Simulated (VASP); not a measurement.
**Lattice of BaSn5 across functionals and dispersion corrections**

Aim: relax BaSn5 with several functionals and dispersion schemes, and compare the cells. The levels: LDA, PBEsol, r2SCAN, r2SCAN + rVV10, rev-vdW-DF2 and AM05. LASPH is on for some levels and off for others; the table marks which. The start is a computed cell from the Materials Project.

Main program and level: VASP 6.6.1; LDA; plane waves and PAW (Ba_sv, Sn_d), in the first sound run; inputs show where later runs differ.

**1. The structure**

Before any relaxation, the start is as follows. Symmetry: P6/mmm, No. 191, hexagonal system. The conventional cell has a = 5.387 Å, b = 5.387 Å, c = 7.313 Å, α = 90.00°, β = 90.00°, γ = 120.00°. Ba has 14 Sn at 3.66 to 3.79 Å nearest. Nearest to Sn lie 7 Sn at 2.98 to 3.45 Å and 3 Ba at 3.79 Å. Sn has 12 Sn at 3.45 Å and 2 Ba at 3.66 Å nearest. Farther neighbours are not listed.

As a file:

```xyz
6
Lattice="5.3873 0.0000 0.0000 -2.6937 4.6656 0.0000 0.0000 0.0000 7.3131" Properties=species:S:1:pos:R:3 pbc="T T T"
Ba    0.0000    0.0000    3.6565
Sn    2.6937    1.5552    5.8212
Sn    0.0000    0.0000    0.0000
Sn    2.6937    1.5552    1.4919
Sn    0.0000    3.1104    1.4919
Sn    0.0000    3.1104    5.8212
```

**2. Relaxation with LDA**

The start need not lie at this functional's minimum. ISIF = 3 frees volume, shape and positions, and EDIFFG sets the threshold on forces and stress at which the search stops. LDA, the lowest rung, knows the local density alone.

Input file INCAR:

```
SYSTEM = BaSn5
PREC = Accurate
ENCUT = 520
EDIFF = 1E-06
NELM = 100
ISMEAR = -1
SIGMA = 0.05
LREAL = .FALSE.
ALGO = Normal
GGA = CA
NBANDS = 49
LORBIT = 11
LWAVE = .FALSE.
LCHARG = .FALSE.
KPAR = 4
IBRION = 2
NSW = 60
ISIF = 3
EDIFFG = -0.01
```

Input file POSCAR:

```
BaSn5
1.0
    5.3873463238      0.0000000000      0.0000000000
   -2.6936731619      4.6655787754      0.0000000000
    0.0000000000      0.0000000000      7.3130572600
Ba Sn
1 5
Direct
    0.0000000000      0.0000000000      0.5000000000
    0.6666666700      0.3333333300      0.7959949600
    0.0000000000      0.0000000000      0.0000000000
    0.6666666700      0.3333333300      0.2040050400
    0.3333333300      0.6666666700      0.2040050400
    0.3333333300      0.6666666700      0.7959949600
```

Input file KPOINTS:

```
Automatic mesh
0
Gamma
5 5 3
0 0 0
```

PAW data sets: Ba_sv and Sn_d (PBE family, release 64).

Launch:

```console
$ mpirun -np 4 vasp_std
```

The program printed:

```text
[banner, memory and clock lines left out]
running    4 mpi-ranks, on    1 nodes
 distrk:  each k-point on    1 cores,    4 groups
 distr:  one band on    1 cores,    1 groups

 POSCAR found type information on POSCAR BaSn
 POSCAR found :  2 types and       6 ions
|                                                                             |
|               ----> ADVICE to this user running VASP <----                  |
|                                                                             |
|     You enforced a specific xc type in the INCAR file but a different       |
|     [... a line on the potential file left out ...]
|     I HOPE YOU KNOW WHAT YOU ARE DOING!                                     |
|                                                                             |

 LDA part: xc-table for (Slater(with rela. corr.)+CA(PZ))
 , standard interpolation
 POSCAR, INCAR and KPOINTS ok, starting setup
 FFT: planning ... GRIDC
 FFT: planning ... GRID_SOFT
 FFT: planning ... GRID
 WAVECAR not read
 entering main loop
       N       E                     dE             d eps       ncg     rms          rms(c)
DAV:   1     0.910595916165E+03    0.91060E+03   -0.38092E+04  1020   0.233E+03
DAV:   2     0.115084682556E+03   -0.79551E+03   -0.77295E+03   988   0.637E+02
DAV:   3    -0.183754362432E+02   -0.13346E+03   -0.12953E+03  1184   0.221E+02
DAV:   4    -0.266638218716E+02   -0.82884E+01   -0.81972E+01  1254   0.573E+01
DAV:   5    -0.270476557131E+02   -0.38383E+00   -0.38301E+00  1496   0.106E+01    0.501E+00
DAV:   6    -0.268593517012E+02    0.18830E+00   -0.38852E-01  1327   0.584E+00    0.260E+00
DAV:   7    -0.268134507099E+02    0.45901E-01   -0.18736E-01  1224   0.367E+00    0.475E-01
DAV:   8    -0.268103400099E+02    0.31107E-02   -0.18437E-02  1271   0.113E+00    0.150E-01
DAV:   9    -0.268103577709E+02   -0.17761E-04   -0.13023E-03  1408   0.192E-01    0.508E-02
DAV:  10    -0.268103538840E+02    0.38869E-05   -0.63404E-05  1223   0.626E-02    0.140E-02
DAV:  11    -0.268103545643E+02   -0.68032E-06   -0.96137E-06  1136   0.233E-02
   1 F= -.26810355E+02 E0= -.26796002E+02  d E =-.268104E+02
 curvature:   0.00 expect dE= 0.000E+00 dE for cont linesearch  0.000E+00
 trial: gam= 0.00000 g(F)=  0.214E-02 g(S)=  0.302E+00 ort = 0.000E+00 (trialstep = 0.100E+01)
 search vector abs. value=  0.305E+00
 bond charge predicted
       N       E                     dE             d eps       ncg     rms          rms(c)
DAV:   1    -0.333133762639E+02   -0.65030E+01   -0.13485E+02  1166   0.107E+02    0.138E+01
DAV:   2    -0.280418856747E+02    0.52715E+01   -0.11934E+01  1195   0.356E+01    0.575E+00
DAV:   3    -0.269855708823E+02    0.10563E+01   -0.31995E+00  1356   0.171E+01    0.101E+00
DAV:   4    -0.269438498895E+02    0.41721E-01   -0.14278E-01  1250   0.219E+00    0.387E-01
DAV:   5    -0.269374738108E+02    0.63761E-02   -0.11021E-02  1303   0.526E-01    0.192E-01
DAV:   6    -0.269364362528E+02    0.10376E-02   -0.23884E-03  1195   0.380E-01    0.596E-02
DAV:   7    -0.269364075415E+02    0.28711E-04   -0.20199E-04  1149   0.119E-01    0.228E-02
DAV:   8    -0.269363937877E+02    0.13754E-04   -0.36743E-05  1420   0.365E-02    0.605E-03
DAV:   9    -0.269363933146E+02    0.47312E-06   -0.29571E-06   892   0.151E-02
   2 F= -.26936393E+02 E0= -.26923621E+02  d E =-.126039E+00
[... from here on, the cycles between the ionic steps are left out ...]
   3 F= -.26942061E+02 E0= -.26928940E+02  d E =-.131707E+00
   4 F= -.26962046E+02 E0= -.26949464E+02  d E =-.199849E-01
   5 F= -.26982901E+02 E0= -.26971985E+02  d E =-.408399E-01
   6 F= -.26997245E+02 E0= -.26987271E+02  d E =-.143437E-01
   7 F= -.27004057E+02 E0= -.26995282E+02  d E =-.211557E-01
   8 F= -.27004114E+02 E0= -.26995446E+02  d E =-.212129E-01
   9 F= -.27004699E+02 E0= -.26995999E+02  d E =-.584839E-03
  10 F= -.27004700E+02 E0= -.26995999E+02  d E =-.586353E-03
 curvature:  -0.57 expect dE=-0.136E-03 dE for cont linesearch -0.112E-07
 trial: gam= 0.20607 g(F)=  0.406E-04 g(S)=  0.199E-03 ort =-0.532E-05 (trialstep = 0.938E+00)
 search vector abs. value=  0.299E-03
 bond charge predicted
       N       E                     dE             d eps       ncg     rms          rms(c)
DAV:   1    -0.270064241620E+02   -0.17239E-02   -0.76166E-02  1489   0.211E+00    0.220E-01
DAV:   2    -0.270051768779E+02    0.12473E-02   -0.33024E-03  1243   0.577E-01    0.101E-01
DAV:   3    -0.270048336594E+02    0.34322E-03   -0.11705E-03  1334   0.322E-01    0.189E-02
DAV:   4    -0.270048298788E+02    0.37807E-05   -0.12346E-04  1232   0.990E-02    0.872E-03
DAV:   5    -0.270048286362E+02    0.12425E-05   -0.85762E-06  1252   0.365E-02    0.562E-03
DAV:   6    -0.270048282775E+02    0.35876E-06   -0.14763E-06   665   0.944E-03
  11 F= -.27004828E+02 E0= -.26996131E+02  d E =-.128055E-03
 trial-energy change:   -0.000128  1 .order   -0.000124   -0.000224   -0.000024
 step:   1.0363(harm=  1.0499)  dis= 0.00147  next Energy=   -27.004830 (dE=-0.129E-03)
 reached required accuracy - stopping structural energy minimisation
```

Elapsed: 3.7 min, on 4 MPI ranks of Intel Xeon Platinum 8488C (Sapphire Rapids), shared host; peak memory 1.1 GiB; 15 min of CPU time.

Lines that name or quote the potential files are left out of all logs, and their timing lines are given in words.

OUTCAR, selected parts (step 2):

```text
ion  position               nearest neighbor table
   1  0.000  0.000  0.500-   3 3.66   3 3.66   4 3.79   5 3.79   6 3.79   2 3.79   2 3.79   4 3.79
                             5 3.79   6 3.79   2 3.79   4 3.79   5 3.79   6 3.79
   2  0.667  0.333  0.796-   4 2.98   6 3.11   6 3.11   6 3.11   3 3.45   3 3.45   3 3.45   1 3.79
                             1 3.79   1 3.79
   3  0.000  0.000  0.000-   2 3.45   4 3.45   5 3.45   6 3.45   2 3.45   4 3.45   5 3.45   6 3.45
                             2 3.45   4 3.45   5 3.45   6 3.45   1 3.66   1 3.66
   4  0.667  0.333  0.204-   2 2.98   5 3.11   5 3.11   5 3.11   3 3.45   3 3.45   3 3.45   1 3.79
                             1 3.79   1 3.79
   5  0.333  0.667  0.204-   6 2.98   4 3.11   4 3.11   4 3.11   3 3.45   3 3.45   3 3.45   1 3.79
                             1 3.79   1 3.79
   6  0.333  0.667  0.796-   5 2.98   2 3.11   2 3.11   2 3.11   3 3.45   3 3.45   3 3.45   1 3.79
                             1 3.79   1 3.79

  LATTYP: Found a hexagonal cell.
 ALAT       =     5.3873463238
 C/A-ratio  =     1.3574507411

 Subroutine GETGRP returns: Found 24 space group operations
 (whereof 24 operations were pure point group operations)

The static configuration has the point symmetry D_6h.

 Found     10 irreducible k-points:

   k-points           NKPTS =     10   k-points in BZ     NKDIM =     10   number of bands    NBANDS=     49

   dimension x,y,z NGX =    40 NGY =   40 NGZ =   54
   dimension x,y,z NGXF=    80 NGYF=   80 NGZF=  108

   ENCUT  =  520.0 eV  38.22 Ry    6.18 a.u.  10.02 10.02 13.60*2*pi/ulx,y,z

   NELECT =      80.0000    total number of electrons

 k-points in reciprocal lattice and weights: Automatic mesh
   0.00000000  0.00000000  0.00000000       0.013
   0.20000000  0.00000000  0.00000000       0.080
   0.40000000  0.00000000  0.00000000       0.080
   0.20000000  0.20000000  0.00000000       0.080
   0.40000000  0.20000000  0.00000000       0.080
   0.00000000  0.00000000  0.33333333       0.027
   0.20000000  0.00000000  0.33333333       0.160
   0.40000000  0.00000000  0.33333333       0.160
   0.20000000  0.20000000  0.33333333       0.160
   0.40000000  0.20000000  0.33333333       0.160

 average (electrostatic) potential at core
       1 -32.6275       2 -99.3772       3 -99.3698       4 -99.3772       5 -99.3772
       6 -99.3772

 E-fermi :   7.2731

 k-point     1 :       0.0000    0.0000    0.0000
  band No.  band energies     occupation
    ...
     38       5.4268      2.00000
     39       5.4268      2.00000
     40       6.2626      2.00000
     41       6.2626      2.00000
     42       7.1051      1.93281
     43       7.5112      0.01694
     44       7.5112      0.01694
     45       7.8178      0.00004
     46       9.4875      0.00000
     47       9.4875      0.00000
    ...

 k-point     2 :       0.2000    0.0000    0.0000
  band No.  band energies     occupation
    ...
     37       5.3805      2.00000
     38       5.5354      2.00000
     39       6.1476      2.00000
     40       6.3146      2.00000
     41       6.4386      2.00000
     42       7.6169      0.00206
     43       8.0587      0.00000
     44       8.7536      0.00000
     45       9.7014      0.00000
     46       9.9899      0.00000
    ...

 k-point     3 :       0.4000    0.0000    0.0000
  band No.  band energies     occupation
    ...
     36       3.8885      2.00000
     37       4.9565      2.00000
     38       5.0933      2.00000
     39       6.1672      2.00000
     40       7.2248      1.44878
     41       8.1425      0.00000
     42       9.1838      0.00000
     43       9.9229      0.00000
     44      10.0263      0.00000
     45      10.2663      0.00000
    ...

  Total        0.0006392      0.0006392      0.0475141      0.0000000     -0.0000000      0.0000000
  in kB        0.0061128      0.0061128      0.4543700      0.0000000     -0.0000000      0.0000000
  external PRESSURE =       0.1555319 kB  Pullay stress =       0.0000000 kB

  energy-cutoff  :      520.00
  volume of cell :      167.54
      direct lattice vectors                 reciprocal lattice vectors
     5.295945474 -0.000000000 -0.000000000     0.188823696  0.109017412 -0.000000000
    -2.647972737  4.586423318 -0.000000000    -0.000000000  0.218034824 -0.000000000
     0.000000000  0.000000000  6.897719352     0.000000000  0.000000000  0.144975455

 POSITION                                       TOTAL-FORCE (eV/Angst)
 -----------------------------------------------------------------------------------
      5.29595      0.00000      3.44886        -0.000000      0.000000      0.000000
      2.64797      1.52881      5.39905         0.000000      0.000000      0.004572
      5.29595      0.00000     -0.00000         0.000000     -0.000000      0.000000
      2.64797      1.52881      1.49867        -0.000000     -0.000000     -0.004572
     -0.00000      3.05762      1.49867        -0.000000     -0.000000     -0.004572
     -0.00000      3.05762      5.39905         0.000000      0.000000      0.004572
 -----------------------------------------------------------------------------------
    total drift:                                0.000000     -0.000000     -0.000000

  FREE ENERGIE OF THE ION-ELECTRON SYSTEM (eV)
  ---------------------------------------------------
  free  energy   TOTEN  =       -27.0048282775 eV

  energy  without entropy=      -26.9874328147  energy(sigma->0) =      -26.99613055

 reached required accuracy - stopping structural energy minimisation

 total charge
# of ion       s       p       d       tot
------------------------------------------
    1        2.007   5.546   0.432   7.984
    2        1.229   1.063   9.982  12.273
    3        1.296   0.947   9.976  12.219
    4        1.229   1.063   9.982  12.273
    5        1.229   1.063   9.982  12.273
    6        1.229   1.063   9.982  12.273
--------------------------------------------------
tot          8.220  10.743  50.334  69.297

[... 3 further parts left out ...]
```

The k-mesh is coarse for a metal. Harder data sets than Ba_sv exist (the GW ones), and pressures, volumes and forces can shift noticeably with them. The PAW data sets were made with PBE, though LDA sets exist; this is a small mismatch. After so large a change of volume the plane waves of the start cell no longer fit, so the final stress carries a basis-set error. The run keeps the 24 symmetry operations of its start, so it cannot find a distortion of lower symmetry.

Relaxation path:

```
step  energy less that of the first step (eV)  largest force (eV/Å)  pressure (GPa)  volume (Å³)
   1                                   0.0000                0.1053           -3.09       183.81
   2                                  -0.1260                0.4049            0.85       168.56
   3                                  -0.1317                0.3527            0.07       171.02
   4                                  -0.1517                0.2398            0.09       170.23
   5                                  -0.1725                0.0469            0.20       167.94
   6                                  -0.1869                0.0480            0.06       167.89
   7                                  -0.1937                0.0504           -0.10       167.81
   8                                  -0.1938                0.0503           -0.12       167.80
   9                                  -0.1943                0.0165            0.07       167.34
  10                                  -0.1943                0.0145            0.08       167.32
  11                                  -0.1945                0.0046            0.02       167.54
```

```
conventional cell, symmetrised  before  after  change
                         a (Å)   5.387  5.296  -1.7 %
                         b (Å)   5.387  5.296  -1.7 %
                         c (Å)   7.313  6.898  -5.7 %
              volume (Å³/atom)   30.64  27.92  -8.9 %
```

The atoms that moved most (Å, as changes of fractional coordinates times the final cell):

```
atom     dx     dy      dz  length
 Sn2  0.000  0.000  -0.092   0.092
 Sn4  0.000  0.000   0.092   0.092
 Sn5  0.000  0.000   0.092   0.092
 Sn6  0.000  0.000  -0.092   0.092
```

The relaxed structure:

```xyz
6
Lattice="5.2959 0.0000 0.0000 -2.6480 4.5864 0.0000 0.0000 0.0000 6.8977" Properties=species:S:1:pos:R:3 pbc="T T T"
Ba    0.0000    0.0000    3.4489
Sn    2.6480    1.5288    5.3990
Sn    0.0000    0.0000    0.0000
Sn    2.6480    1.5288    1.4987
Sn    0.0000    3.0576    1.4987
Sn    0.0000    3.0576    5.3990
```

Numbers from this step:

```yaml
electrons: 80
bands: 49
irreducible_k_points: 10
symmetry_operations: 24
free_energy_toten: -27.00 eV
energy_at_zero_smearing: -27.00 eV
fermi_energy: 7.273 eV
pressure: 0.01555 GPa
metallic: yes
scf_cycles_over_all_ionic_steps: 80
```

It ends with a largest force of 0.005 eV/Å and a pressure of 0.02 GPa. The conventional cell has a = 5.296 and c = 6.898 Å.

[end of part 1 of 3]

[Lines on the potential files, build, host, timing and source positions are cut from VASP's logs without a mark.]

[Logs are printed without paths, hosts, clocks, repeated set-up lines and the standing remarks that a program may print on its own settings, such as how far it seeks lower states.]

[Hosts, paths, dates, database ids (printed as entryN), source tags and the programs' standing remarks are cut or masked in the printed files.]

[A measured line is paired with the nearest computed mode of its activity, which favours agreement.]

[In band tables of VASP the shares of atoms and orbitals are scaled to a sum of 1 inside the atoms' spheres.]
